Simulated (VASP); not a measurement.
# CdAg under changes of volume

One of the cells (18.832 Å³/atom); the others are scaled copies at fixed shape and fractional positions:

```
Cd Ag
1.0
     3.35205    0.00000    0.00000
     0.00000    3.35205    0.00000
     0.00000    0.00000    3.35205
Cd Ag
1 1
Direct
  0.50000 0.50000 0.50000
  0.00000 0.00000 0.00000
```

| Property | Result |
| --- | --- |
| Program | VASP 6.6.1 |
| Functional | PBE |
| Potentials or basis | VASP PAW PBE potentials, release 64 (Cd, Ag) |
| Cutoff | 520 eV |
| k mesh | 8 × 8 × 8 |
| Occupations | fermi-dirac, width 0.05 eV |
| Spin | no spin polarisation |

```tsv
volume (Å³/atom)	energy over the lowest point (meV/atom)	pressure (GPa)
17.355	73.65	12.3
17.724	48.48	9.5
18.094	29.34	7.0
18.832	6.36	3.0
19.202	?	?
19.571	0.00	-0.2
```

Question: What does the run at 19.202 Å³/atom give?

Answer: Energy over the lowest point 1.37 meV/atom; pressure 1.3 GPa.

Worked out: A Birch-Murnaghan fit of order 3 (a polynomial in V^(-2/3)) to the other rows has its minimum at 19.53 Å³/atom with B0 = V·E''(V) = 75 GPa and B' = 5.6. It gives 1.35 meV/atom at 19.202 Å³/atom, against the run's 1.37, and -dE/dV = 1.3 GPa, against 1.3.

Energies are extrapolated to zero smearing.

Run times: 6 timed runs behind this (PBE equation of state; inputs of 2 atoms) took 9 to 20 s of wall time each (median 17 s), on one MPI rank of Intel Xeon Platinum 8488C (Sapphire Rapids). Launch command: `mpirun -np 1 vasp_std > vasp.out`. The hosts were shared with other jobs, which can slow a run.
